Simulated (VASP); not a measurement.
# CdAu (Pm-3m) in VASP: single point with LDA

Aim: the single point of CdAu with LDA.

Everything below comes from runs of VASP 6.6.1. Logs are shortened: lines on timing, memory, paths and dates and some standing lists are left out, and cuts for length are marked.

## (1) The cell of the first run

It takes space group Pm-3m (No. 221, cubic). The conventional cell has a = 3.320 Å, b = 3.320 Å, c = 3.320 Å, α = 90.00°, β = 90.00°, γ = 90.00°. Within 3.8 Å of Cd (site symmetry m-3m) lie 8 Au at 2.88 Å and 6 Cd at 3.32 Å. Au (site symmetry m-3m) has 8 Cd at 2.88 Å and 6 Au at 3.32 Å within 3.8 Å.

## (2) Single point, LDA, non-collinear spin, zero start, spin-orbit coupling

Contents of INCAR:

```
PREC     = Accurate       # precision mode
ENCUT    = 520            # plane-wave cutoff, eV
EDIFF    = 1E-7           # SCF threshold, eV
ISMEAR   = -1             # smearing method
SIGMA    = 0.05           # smearing width, eV
LREAL    = F              # projectors in reciprocal space
LASPH    = T              # aspherical terms in the spheres
NELM     = 150            # most SCF steps
ALGO     = Normal         # electronic algorithm
ISIF     = 2              # what is computed and relaxed
LWAVE    = F              # write WAVECAR
LCHARG   = F              # write CHGCAR
MAGMOM   = 0 0 0 0 0 0    # initial moments
LORBIT   = 11             # projections on sites
LSORBIT  = T              # spin-orbit coupling
GGA_COMPAT= F            
LORBMOM  = T            
LMAXMIX  = 4              # l up to which the mixer works
GGA      = CA             # functional
NBANDS   = 35             # bands
```

Contents of KPOINTS:

```
Automatic mesh
0
Gamma
  6 6 6
```

Contents of POSCAR:

```
CdAu
1.0
    3.3200000000      0.0000000000      0.0000000000
    0.0000000000      3.3200000000      0.0000000000
    0.0000000000      0.0000000000      3.3200000000
Cd Au
1 1
Direct
    0.5000000000      0.5000000000      0.5000000000
    0.0000000000      0.0000000000      0.0000000000
```

Potentials or basis: VASP PAW LDA potentials, release 64 (Cd, Au).

On the command line:

```bash
> cat potpaw_LDA.64/Cd/POTCAR potpaw_LDA.64/Au/POTCAR > POTCAR
> mpirun -np 1 vasp_ncl > vasp.out
```

OUTCAR:

```text
PREC = Accurate
   ENCUT = 520
   EDIFF = 1E-7
   ISMEAR = -1
   LREAL = F
   LASPH = T
   NELM = 150
   ISIF = 2
   LORBIT = 11
   LSORBIT = T
   GGA = CA

 ion  position               nearest neighbor table
   1  0.500  0.500  0.500-   2 2.88   2 2.88   2 2.88   2 2.88   2 2.88   2 2.88   2 2.88   2 2.88

   2  0.000  0.000  0.000-   1 2.88   1 2.88   1 2.88   1 2.88   1 2.88   1 2.88   1 2.88   1 2.88

  LATTYP: Found a simple cubic cell.
 ALAT       =     3.3200000000

  Lattice vectors:

 A1 = (   3.3200000000,   0.0000000000,   0.0000000000)
 A2 = (   0.0000000000,   3.3200000000,   0.0000000000)
 A3 = (   0.0000000000,   0.0000000000,   3.3200000000)

Analysis of symmetry for initial positions (statically):
=====================================================================
 Subroutine PRICEL returns:
 Original cell was already a primitive cell.

 Routine SETGRP: Setting up the symmetry group for a
 simple cubic supercell.

 Subroutine GETGRP returns: Found 48 space group operations
 (whereof 48 operations were pure point group operations)
 out of a pool of 48 trial point group operations.

The static configuration has the point symmetry O_h .

Analysis of symmetry for dynamics (positions and initial velocities):
=====================================================================
 Subroutine PRICEL returns:
 Original cell was already a primitive cell.

 Routine SETGRP: Setting up the symmetry group for a
 simple cubic supercell.

 Subroutine GETGRP returns: Found 48 space group operations
 (whereof 48 operations were pure point group operations)
 out of a pool of 48 trial point group operations.

The dynamic configuration has the point symmetry O_h .

Analysis of structural, dynamic, and magnetic symmetry:
=====================================================================
 Subroutine PRICEL returns:
 Original cell was already a primitive cell.

 Routine SETGRP: Setting up the symmetry group for a
 simple cubic supercell.

 Subroutine GETGRP returns: Found 48 space group operations
 (whereof 48 operations were pure point group operations)
 out of a pool of 48 trial point group operations.

The overall configuration has the point symmetry O_h .

 Subroutine INISYM returns: Found 48 space group operations
 (whereof 48 operations are pure point group operations),
 and found     1 'primitive' translations

----------------------------------------------------------------------------------------

                                     Primitive cell

  volume of cell :      36.5944

  direct lattice vectors                    reciprocal lattice vectors
     3.320000000  0.000000000  0.000000000     0.301204819  0.000000000  0.000000000
     0.000000000  3.320000000  0.000000000     0.000000000  0.301204819  0.000000000
     0.000000000  0.000000000  3.320000000     0.000000000  0.000000000  0.301204819

  length of vectors
     3.320000000  3.320000000  3.320000000     0.301204819  0.301204819  0.301204819

  position of ions in fractional coordinates (direct lattice)
     0.500000000  0.500000000  0.500000000
     0.000000000  0.000000000  0.000000000

  ion indices of the primitive-cell ions
   primitive index   ion index
                 1           1
                 2           2

----------------------------------------------------------------------------------------

 KPOINTS: Automatic mesh

Automatic generation of k-mesh.
 Grid dimensions read from file:
 generate k-points for:    6    6    6

 Generating k-lattice:

  Cartesian coordinates                     Fractional coordinates (reciprocal lattice)
     0.050200803  0.000000000  0.000000000     0.166666667  0.000000000  0.000000000
     0.000000000  0.050200803  0.000000000     0.000000000  0.166666667  0.000000000
     0.000000000  0.000000000  0.050200803     0.000000000  0.000000000  0.166666667

  Length of vectors
     0.050200803  0.050200803  0.050200803

  Shift w.r.t. Gamma in fractional coordinates (k-lattice)
     0.000000000  0.000000000  0.000000000

 Subroutine IBZKPT returns following result:
 ===========================================

 Found     20 irreducible k-points:

 Following reciprocal coordinates:
            Coordinates               Weight
  0.000000  0.000000  0.000000      1.000000
  0.166667  0.000000  0.000000      6.000000
  0.333333  0.000000  0.000000      6.000000
  0.500000  0.000000  0.000000      3.000000
[... 47 lines left out ...]
   EMIN   =  10.00;   EMAX   =-10.00  energy-range for DOS
   EFERMI =   0.00;   METHOD = LEGACY
   ISMEAR =    -1;   SIGMA  =   0.05  broadening in eV -4-tet -1-fermi 0-gaus
   EFERMI_NEDOS =   21; number of points for ismear=-14 and -15
   IALGO  =     38    algorithm
   IMIX   =      4    mixing-type and parameters
     AMIX     =   0.40;   BMIX     =  1.00
     AMIX_MAG =   1.60;   BMIX_MAG =  1.00
  volume/ion in A,a.u.               =      18.30       123.48
  Fermi-wavevector in a.u.,A,eV,Ry     =   1.402316  2.649994 26.755740  1.966491
  Thomas-Fermi vector in A             =   2.525090
   LORBIT       =     11    0 simple, 1 ext, 2 COOP (PROOUT), +10 PAW based schemes
   GGA     = CA    functional components
   LHFCALC =     F    Hartree Fock is set to
   AEXX    =    0.0000 exact exchange contribution
   IVDW    =     0    specifies the selected vdW correction
   LEPSILON=     F    determine dielectric tensor
   LRPA    =     F    only Hartree local field effects (RPA)
  energy-cutoff  :      520.00
  volume of cell :       36.59
 maximum number of plane-waves:      2042
 NGX is ok and might be reduce to    28
   NGX = 13   NGY = 13   NGZ = 13

 number of electron      23.0000005 magnetization       0.0000000      0.0000000      0.0000000

 number of electron      23.0000005 magnetization      -0.0000000      0.0000000     -0.0000000

 number of electron      23.0000005 magnetization       0.0000000     -0.0000000      0.0000000

 Free energy of the ion-electron system (eV)
  ---------------------------------------------------
  ext. energy  EPLUGINS =         0.00000000
  ---------------------------------------------------
  free energy    TOTEN  =        -6.56998111 eV

  energy without entropy =       -6.55996495  energy(sigma->0) =       -6.56497303

 E-fermi :   6.2226     XC(G=0): -12.4337

 val. band max:        5.9545463943   @ k =   0.5000   0.5000   0.1667
 cond. band min:       6.2263840353   @ k =   0.3333   0.1667   0.1667
 fundamental gap:      0.2718376410
 Fermi energy:         6.2225744044

 k-point     1 :       0.0000    0.0000    0.0000
  band No.  band energies     occupation
      1      -3.6284      1.00000
      2      -3.6284      1.00000
      3      -3.4267      1.00000
      4      -3.4267      1.00000
      5      -3.4267      1.00000
      6      -3.4267      1.00000
[... 749 lines left out ...]
     34      11.5659      0.00000
     35      11.5681      0.00000

------------------------ aborting loop because EDIFF is reached ----------------------------------------

  FORCE on cell =-STRESS in cart. coord.  units (eV):
  Direction    XX          YY          ZZ          XY          YZ          ZX
  --------------------------------------------------------------------------------------
  -------------------------------------------------------------------------------------
  Total       -0.8600709     -0.8600709     -0.8600709     -0.0000000     -0.0000000      0.0000000
  in kB      -37.6556888    -37.6556888    -37.6556888     -0.0000000     -0.0000000      0.0000000
  external PRESSURE =     -37.6556888 kB  Pullay stress =       0.0000000 kB

 VOLUME and BASIS-vectors are now :
 -----------------------------------------------------------------------------
  energy-cutoff  :      520.00
  volume of cell :       36.59
      direct lattice vectors                 reciprocal lattice vectors
     3.320000000  0.000000000  0.000000000     0.301204819  0.000000000  0.000000000
     0.000000000  3.320000000  0.000000000     0.000000000  0.301204819  0.000000000
     0.000000000  0.000000000  3.320000000     0.000000000  0.000000000  0.301204819

 POSITION                                       TOTAL-FORCE (eV/Angst)
 -----------------------------------------------------------------------------------
      1.66000      1.66000      1.66000         0.000000      0.000000      0.000000
      0.00000      0.00000      0.00000         0.000000      0.000000      0.000000
 -----------------------------------------------------------------------------------
    total drift:                                0.000000      0.000000      0.000000

  FREE ENERGIE OF THE ION-ELECTRON SYSTEM (eV)
  ---------------------------------------------------
  free  energy   TOTEN  =        -6.5699811061 eV

  energy  without entropy=       -6.5599649549  energy(sigma->0) =       -6.56497303

 orbital moment (x)

 # of ion     p       d       tot
 ----------------------------------------
  1         0.000   0.000   0.000
  2         0.000  -0.000  -0.000
 ----------------------------------------
            0.000  -0.000  -0.000

 orbital moment (y)

 # of ion     p       d       tot
 ----------------------------------------
  1         0.000  -0.000  -0.000
  2         0.000   0.000   0.000
 ----------------------------------------
            0.000   0.000   0.000

 orbital moment (z)

 # of ion     p       d       tot
 ----------------------------------------
  1         0.000   0.000   0.000
  2         0.000   0.000   0.000
 ----------------------------------------
            0.000   0.000   0.000

 Spin-Orbit-Coupling matrix elements

 Ion:    1  E_soc:     -0.0656764
 l=   1
     0.0000000    -0.0030619    -0.0030619
    -0.0030619     0.0000000    -0.0030619
    -0.0030619    -0.0030619     0.0000000
 l=   2
     0.0000000    -0.0017355     0.0000000    -0.0017355    -0.0061486
    -0.0017355     0.0000000    -0.0046115    -0.0017355    -0.0015372
     0.0000000    -0.0046115     0.0000000    -0.0046115     0.0000000
    -0.0017355    -0.0017355    -0.0046115     0.0000000    -0.0015372
    -0.0061486    -0.0015372     0.0000000    -0.0015372     0.0000000
 l=   3
     0.0000000     0.0000000     0.0000000     0.0000000     0.0000000     0.0000000     0.0000000
     0.0000000     0.0000000     0.0000000     0.0000000     0.0000000     0.0000000     0.0000000
     0.0000000     0.0000000     0.0000000     0.0000000     0.0000000     0.0000000     0.0000000
     0.0000000     0.0000000     0.0000000     0.0000000     0.0000000     0.0000000     0.0000000
     0.0000000     0.0000000     0.0000000     0.0000000     0.0000000     0.0000000     0.0000000
     0.0000000     0.0000000     0.0000000     0.0000000     0.0000000     0.0000000     0.0000000
     0.0000000     0.0000000     0.0000000     0.0000000     0.0000000     0.0000000     0.0000000

 Ion:    2  E_soc:     -0.5528629
 l=   1
     0.0000000    -0.0251768    -0.0251768
    -0.0251768     0.0000000    -0.0251768
    -0.0251768    -0.0251768     0.0000000
 l=   2
     0.0000000    -0.0135627     0.0000000    -0.0135627    -0.0534044
    -0.0135627     0.0000000    -0.0400533    -0.0135627    -0.0133511
     0.0000000    -0.0400533     0.0000000    -0.0400533     0.0000000
    -0.0135627    -0.0135627    -0.0400533     0.0000000    -0.0133511
    -0.0534044    -0.0133511     0.0000000    -0.0133511     0.0000000
 l=   3
     0.0000000     0.0000000     0.0000000     0.0000000     0.0000000     0.0000000     0.0000000
     0.0000000     0.0000000     0.0000000     0.0000000     0.0000000     0.0000000     0.0000000
     0.0000000     0.0000000     0.0000000     0.0000000     0.0000000     0.0000000     0.0000000
     0.0000000     0.0000000     0.0000000     0.0000000     0.0000000     0.0000000     0.0000000
     0.0000000     0.0000000     0.0000000     0.0000000     0.0000000     0.0000000     0.0000000
     0.0000000     0.0000000     0.0000000     0.0000000     0.0000000     0.0000000     0.0000000
     0.0000000     0.0000000     0.0000000     0.0000000     0.0000000     0.0000000     0.0000000

 total charge

# of ion       s       p       d       tot
------------------------------------------
    1        0.471   0.358   9.510  10.339
    2        0.614   0.339   8.718   9.670
--------------------------------------------------
tot          1.085   0.697  18.228  20.010

 magnetization (x)

# of ion       s       p       d       tot
------------------------------------------
    1       -0.000  -0.000  -0.000  -0.000
    2       -0.000  -0.000   0.000  -0.000
--------------------------------------------------
tot         -0.000  -0.000  -0.000  -0.000

 magnetization (y)

# of ion       s       p       d       tot
------------------------------------------
    1        0.000  -0.000   0.000  -0.000
    2       -0.000  -0.000   0.000  -0.000
--------------------------------------------------
tot         -0.000  -0.000   0.000  -0.000

 magnetization (z)

# of ion       s       p       d       tot
------------------------------------------
    1        0.000  -0.000  -0.000  -0.000
    2        0.000  -0.000   0.000  -0.000
--------------------------------------------------
tot          0.000  -0.000  -0.000  -0.000
```

Wall time 71 s (1 thread of AMD EPYC 7R43 (Zen 3), shared host); peak memory 0.18 GiB.

What came out:

```yaml
Free_energy: -6.5700 eV
Pressure: -3.8 GPa
Net_moment: 0.00 μB per cell
Valence_electrons_inside_the_program's_atomic_spheres: Cd 10.34; Au 9.67
```

Moments on the atoms (μB; x, y, z):
```
Cd  0.00 0.00 0.00
Au  0.00 0.00 0.00
```
